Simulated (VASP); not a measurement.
# CeO2 (pbesol) (Fm-3m) in VASP: a series of runs

Runs on CeO2 (pbesol). Level: PBEsol. Tasks: single point.

Program: VASP 6.6.1. These are calculated values, not measurements. Logs are shortened: lines on timing, memory, paths and dates and some standing lists are left out, and cuts for length are marked.

**1. The crystal as given**

It takes space group Fm-3m (No. 225, cubic). The conventional cell has a = 5.407 Å, b = 5.407 Å, c = 5.407 Å, α = 90.00°, β = 90.00°, γ = 90.00°. Ce (site symmetry m-3m) is surrounded by 8 O at 2.34 Å. O (site symmetry -43m) is surrounded by 4 Ce at 2.34 Å.

**2. Single point, PBEsol**

INCAR reads:

```
SYSTEM = CeO2
ALGO     = Normal         ! electronic algorithm
EDIFF    = 1E-6           ! SCF threshold, eV
ENCUT    = 520            ! plane-wave cutoff, eV
GGA      = PS             ! functional
ISIF     = 2              ! what is computed and relaxed
ISMEAR   = 0              ! smearing method
LASPH    = .True.         ! aspherical terms in the spheres
LCHARG   = .False.        ! write CHGCAR
LREAL    = .False.        ! projectors in reciprocal space
LWAVE    = .False.        ! write WAVECAR
NBANDS   = 19             ! bands
NELM     = 80             ! most SCF steps
PREC     = Accurate       ! precision mode
SIGMA    = 0.1            ! smearing width, eV
```

KPOINTS reads:

```
k-points
0
Gamma
  6 6 6
  0 0 0
```

POSCAR reads:

```
CeO2
1.0
    0.0000000000      2.7036500000      2.7036500000
    2.7036500000      0.0000000000      2.7036500000
    2.7036500000      2.7036500000      0.0000000000
Ce O
1 2
Direct
    0.0000000000      0.0000000000      0.0000000000
    0.2500000000      0.2500000000      0.2500000000
    0.7500000000      0.7500000000      0.7500000000
```

Potentials or basis: VASP PAW PBE potentials, release 64 (Ce, O).

Command:

```sh
cat potpaw_PBE.64/Ce/POTCAR potpaw_PBE.64/O/POTCAR > POTCAR
mpirun -np 1 vasp_std > vasp.out
```

OUTCAR:

```text
SYSTEM = CeO2
   EDIFF = 1E-6
   ENCUT = 520
   GGA = PS
   ISIF = 2
   ISMEAR = 0
   LASPH = .True.
   LREAL = .False.
   NELM = 80
   PREC = Accurate

 ion  position               nearest neighbor table
   1  0.000  0.000  0.000-   3 2.34   3 2.34   3 2.34   2 2.34   3 2.34   2 2.34   2 2.34   2 2.34

   2  0.250  0.250  0.250-   1 2.34   1 2.34   1 2.34   1 2.34
   3  0.750  0.750  0.750-   1 2.34   1 2.34   1 2.34   1 2.34

  LATTYP: Found a face centered cubic cell.
 ALAT       =     5.4073000000

  Lattice vectors:

 A1 = (   0.0000000000,   2.7036500000,   2.7036500000)
 A2 = (   2.7036500000,   0.0000000000,   2.7036500000)
 A3 = (   2.7036500000,   2.7036500000,   0.0000000000)

Analysis of symmetry for initial positions (statically):
=====================================================================
 Subroutine PRICEL returns:
 Original cell was already a primitive cell.

 Routine SETGRP: Setting up the symmetry group for a
 face centered cubic supercell.

 Subroutine GETGRP returns: Found 48 space group operations
 (whereof 48 operations were pure point group operations)
 out of a pool of 48 trial point group operations.

The static configuration has the point symmetry O_h .

Analysis of symmetry for dynamics (positions and initial velocities):
=====================================================================
 Subroutine PRICEL returns:
 Original cell was already a primitive cell.

 Routine SETGRP: Setting up the symmetry group for a
 face centered cubic supercell.

 Subroutine GETGRP returns: Found 48 space group operations
 (whereof 48 operations were pure point group operations)
 out of a pool of 48 trial point group operations.

The dynamic configuration has the point symmetry O_h .

 Subroutine INISYM returns: Found 48 space group operations
 (whereof 48 operations are pure point group operations),
 and found     1 'primitive' translations

----------------------------------------------------------------------------------------

                                     Primitive cell

  volume of cell :      39.5259

  direct lattice vectors                    reciprocal lattice vectors
     0.000000000  2.703650000  2.703650000    -0.184935180  0.184935180  0.184935180
     2.703650000  0.000000000  2.703650000     0.184935180 -0.184935180  0.184935180
     2.703650000  2.703650000  0.000000000     0.184935180  0.184935180 -0.184935180

[... 74 lines left out ...]
   ENCUT  =  520.0 eV  38.22 Ry    6.18 a.u.   7.11  7.11  7.11*2*pi/ulx,y,z
   NELM   =     80;   NELMIN=  2; NELMDL= -5     # of ELM steps
   EDIFF  = 0.1E-05   stopping-criterion for ELM
   LREAL  =      F    real-space projection
   EDIFFG = 0.1E-04   stopping-criterion for IOM
   NSW    =      0    number of steps for IOM
   IBRION =     -1    ionic relax: 0-MD 1-quasi-New 2-CG
   NFREE  =      0    steps in history (QN), initial steepest desc. (CG)
   ISIF   =      2    stress and relaxation
   ISYM   =      2    0-nonsym 1-usesym 2-fastsym
   POTIM  = 0.5000    time-step for ionic-motion
   TEBEG  =    0.0;   TEEND  =   0.0 temperature during run
   PSTRESS=    0.0 pullay stress
   NELECT =      24.0000    total number of electrons
   NUPDOWN=      -1.0000    fix difference up-down
   EMIN   =  10.00;   EMAX   =-10.00  energy-range for DOS
   EFERMI =   0.00;   METHOD = LEGACY
   ISMEAR =     0;   SIGMA  =   0.10  broadening in eV -4-tet -1-fermi 0-gaus
   EFERMI_NEDOS =   21; number of points for ismear=-14 and -15
   IALGO  =     38    algorithm
   IMIX   =      4    mixing-type and parameters
     AMIX     =   0.40;   BMIX     =  1.00
     AMIX_MAG =   1.60;   BMIX_MAG =  1.00
  volume/ion in A,a.u.               =      13.18        88.91
  Fermi-wavevector in a.u.,A,eV,Ry     =   1.386282  2.619692 26.147357  1.921777
  Thomas-Fermi vector in A             =   2.510612
   LORBIT       =      0    0 simple, 1 ext, 2 COOP (PROOUT), +10 PAW based schemes
   GGA     = PS    functional components
   LHFCALC =     F    Hartree Fock is set to
   AEXX    =    0.0000 exact exchange contribution
   IVDW    =     0    specifies the selected vdW correction
   LEPSILON=     F    determine dielectric tensor
   LRPA    =     F    only Hartree local field effects (RPA)
 non-spin polarized calculation
 Gauss-broadening in eV      SIGMA  =   0.10
  energy-cutoff  :      520.00
  volume of cell :       39.53
 maximum number of plane-waves:      1090
   NGX = 15   NGY = 15   NGZ = 15

 number of electron      23.9999995 magnetization

 Free energy of the ion-electron system (eV)
  ---------------------------------------------------
  ext. energy  EPLUGINS =         0.00000000
  ---------------------------------------------------
  free energy    TOTEN  =       -27.54425346 eV

  energy without entropy =      -27.54425346  energy(sigma->0) =      -27.54425346

 E-fermi :   5.5680     XC(G=0): -11.6064

 val. band max:        5.1167977984   @ k =   0.5000   0.3333   0.1667
 cond. band min:       7.1899447370   @ k =   0.5000   0.0000   0.0000
 fundamental gap:      2.0731469386
 Fermi energy:         5.5680475401

 k-point     1 :       0.0000    0.0000    0.0000
  band No.  band energies     occupation
      1     -27.1773      2.00000
      2     -11.0335      2.00000
      3     -10.0572      2.00000
      4      -9.3175      2.00000
      5      -9.3175      2.00000
      6      -9.3175      2.00000
[... 329 lines left out ...]
      6      -6.7706      2.00000
[... 11 lines left out ...]
     18       7.7465      0.00000
     19       8.4402      0.00000

------------------------ aborting loop because EDIFF is reached ----------------------------------------

  FORCE on cell =-STRESS in cart. coord.  units (eV):
  Direction    XX          YY          ZZ          XY          YZ          ZX
  --------------------------------------------------------------------------------------
  -------------------------------------------------------------------------------------
  Total       -0.2463379     -0.2463379     -0.2463379      0.0000000      0.0000000     -0.0000000
  in kB       -9.9852828     -9.9852828     -9.9852828      0.0000000      0.0000000     -0.0000000
  external PRESSURE =      -9.9852828 kB  Pullay stress =       0.0000000 kB

 VOLUME and BASIS-vectors are now :
 -----------------------------------------------------------------------------
  energy-cutoff  :      520.00
  volume of cell :       39.53
      direct lattice vectors                 reciprocal lattice vectors
     0.000000000  2.703650000  2.703650000    -0.184935180  0.184935180  0.184935180
     2.703650000  0.000000000  2.703650000     0.184935180 -0.184935180  0.184935180
     2.703650000  2.703650000  0.000000000     0.184935180  0.184935180 -0.184935180

 POSITION                                       TOTAL-FORCE (eV/Angst)
 -----------------------------------------------------------------------------------
      0.00000      0.00000      0.00000         0.000000      0.000000      0.000000
      1.35183      1.35183      1.35183         0.000000      0.000000     -0.000000
      4.05548      4.05548      4.05548        -0.000000     -0.000000      0.000000
 -----------------------------------------------------------------------------------
    total drift:                                0.000000      0.000000      0.000000

  FREE ENERGIE OF THE ION-ELECTRON SYSTEM (eV)
  ---------------------------------------------------
  free  energy   TOTEN  =       -27.5442534630 eV

  energy  without entropy=      -27.5442534630  energy(sigma->0) =      -27.54425346
```

stdout:

```text
POSCAR found type information on POSCAR CeO
 POSCAR found :  2 types and       3 ions
 scaLAPACK will be used
 -----------------------------------------------------------------------------
|                                                                             |
|                                                                             |
|     You enforced a specific xc type in the INCAR file but a different       |
|     I HOPE YOU KNOW WHAT YOU ARE DOING!                                     |
|                                                                             |
 -----------------------------------------------------------------------------

 LDA part: xc-table for (Slater+PW92), standard interpolation
 POSCAR, INCAR and KPOINTS ok, starting setup
 FFT: planning ... GRIDC
 FFT: planning ... GRID_SOFT
 FFT: planning ... GRID
 WAVECAR not read
 entering main loop
```

Run time: 24 s. Hardware: 1 thread of AMD EPYC 7R43 (Zen 3), shared host; peak memory 0.13 GiB.

Results:

| Property | Result |
| --- | --- |
| Free energy | -27.5443 eV |
| Pressure | -1.0 GPa |
| Band gap on the k mesh | 2.07 eV, indirect (least direct gap 2.15 eV) |

Levels at points of the mesh, in eV from the valence-band top:
```
           k point  band 9  band 10  band 11  band 12  band 13  band 14  band 15  band 16
(0.00, 0.00, 0.00)   -3.83    -0.52    -0.52    -0.52     2.40     2.40     2.40     2.68
(0.50, 0.00, 0.00)   -1.18    -1.13    -0.70    -0.70     2.07     2.26     2.26     2.41
(0.50, 0.50, 0.00)   -1.09    -0.70    -0.70    -0.52     2.10     2.22     2.22     2.40
```

Caveat: the PAW data sets were made with another functional, which shifts forces and pressure a little; spin-orbit coupling is left out, which moves the levels of the heavy elements; without U or exact exchange the f levels are misplaced, which can shift volumes. A k mesh can miss the band edges.

**3. Single point, PBEsol**

This run uses another cell than the first one, of 11.93 Å³/atom, 0.905 times its volume.

INCAR reads:

```
PREC = Accurate
ENCUT = 520
EDIFF = 1E-6
ISMEAR = 0
SIGMA = 0.02
LREAL = F
LASPH = T
NELM = 60
ALGO = Normal
ISIF = 2
LWAVE = F
LCHARG = F
GGA = PS
NBANDS = 19
```

KPOINTS reads:

```
Automatic mesh
0
Gamma
  10 10 10
```

POSCAR reads:

```
CeO2
1.0
    0.0000000000      2.6154894928      2.6154894928
    2.6154894928      0.0000000000      2.6154894928
    2.6154894928      2.6154894928      0.0000000000
Ce O
1 2
Direct
    0.0000000000      0.0000000000      0.0000000000
    0.2500000000      0.2500000000      0.2500000000
    0.7500000000      0.7500000000      0.7500000000
```

Potentials or basis: VASP PAW PBE potentials, release 64 (Ce, O).

Command:

```sh
cat potpaw_PBE.64/Ce/POTCAR potpaw_PBE.64/O/POTCAR > POTCAR
mpirun -np 1 vasp_std > vasp.out
```

Run time: 59 s. Hardware: 1 thread of AMD EPYC 7R43 (Zen 3), shared host; peak memory 0.16 GiB.

It converged, with:

- Free energy: -27.3110 eV
- Pressure: 22.3 GPa
- Band gap on the k mesh: 2.26 eV, indirect (least direct gap 2.35 eV)

Levels at points of the mesh, in eV from the valence-band top:
```csv
k point,band 8,band 9,band 10,band 11,band 12,band 13,band 14,band 15,band 16,band 17
"(0.00, 0.00, 0.00)",-4.59,-4.59,-0.83,-0.83,-0.83,2.69,2.69,2.69,3.06,3.48
"(0.50, 0.00, 0.00)",-3.61,-1.37,-1.34,-0.89,-0.89,2.26,2.52,2.52,2.71,3.32
"(0.50, 0.50, 0.00)",-1.15,-1.15,-1.07,-1.07,-0.85,2.30,2.47,2.47,2.71,3.10
```

Caveat: so large a pressure means that the cell lies far from this level's equilibrium, or that cutoff or potentials fall short; the potentials were made for another functional, which shifts forces and pressure; spin-orbit coupling is left out, which moves the levels of the heavy elements; without U or exact exchange the f levels are misplaced, which can shift volumes.
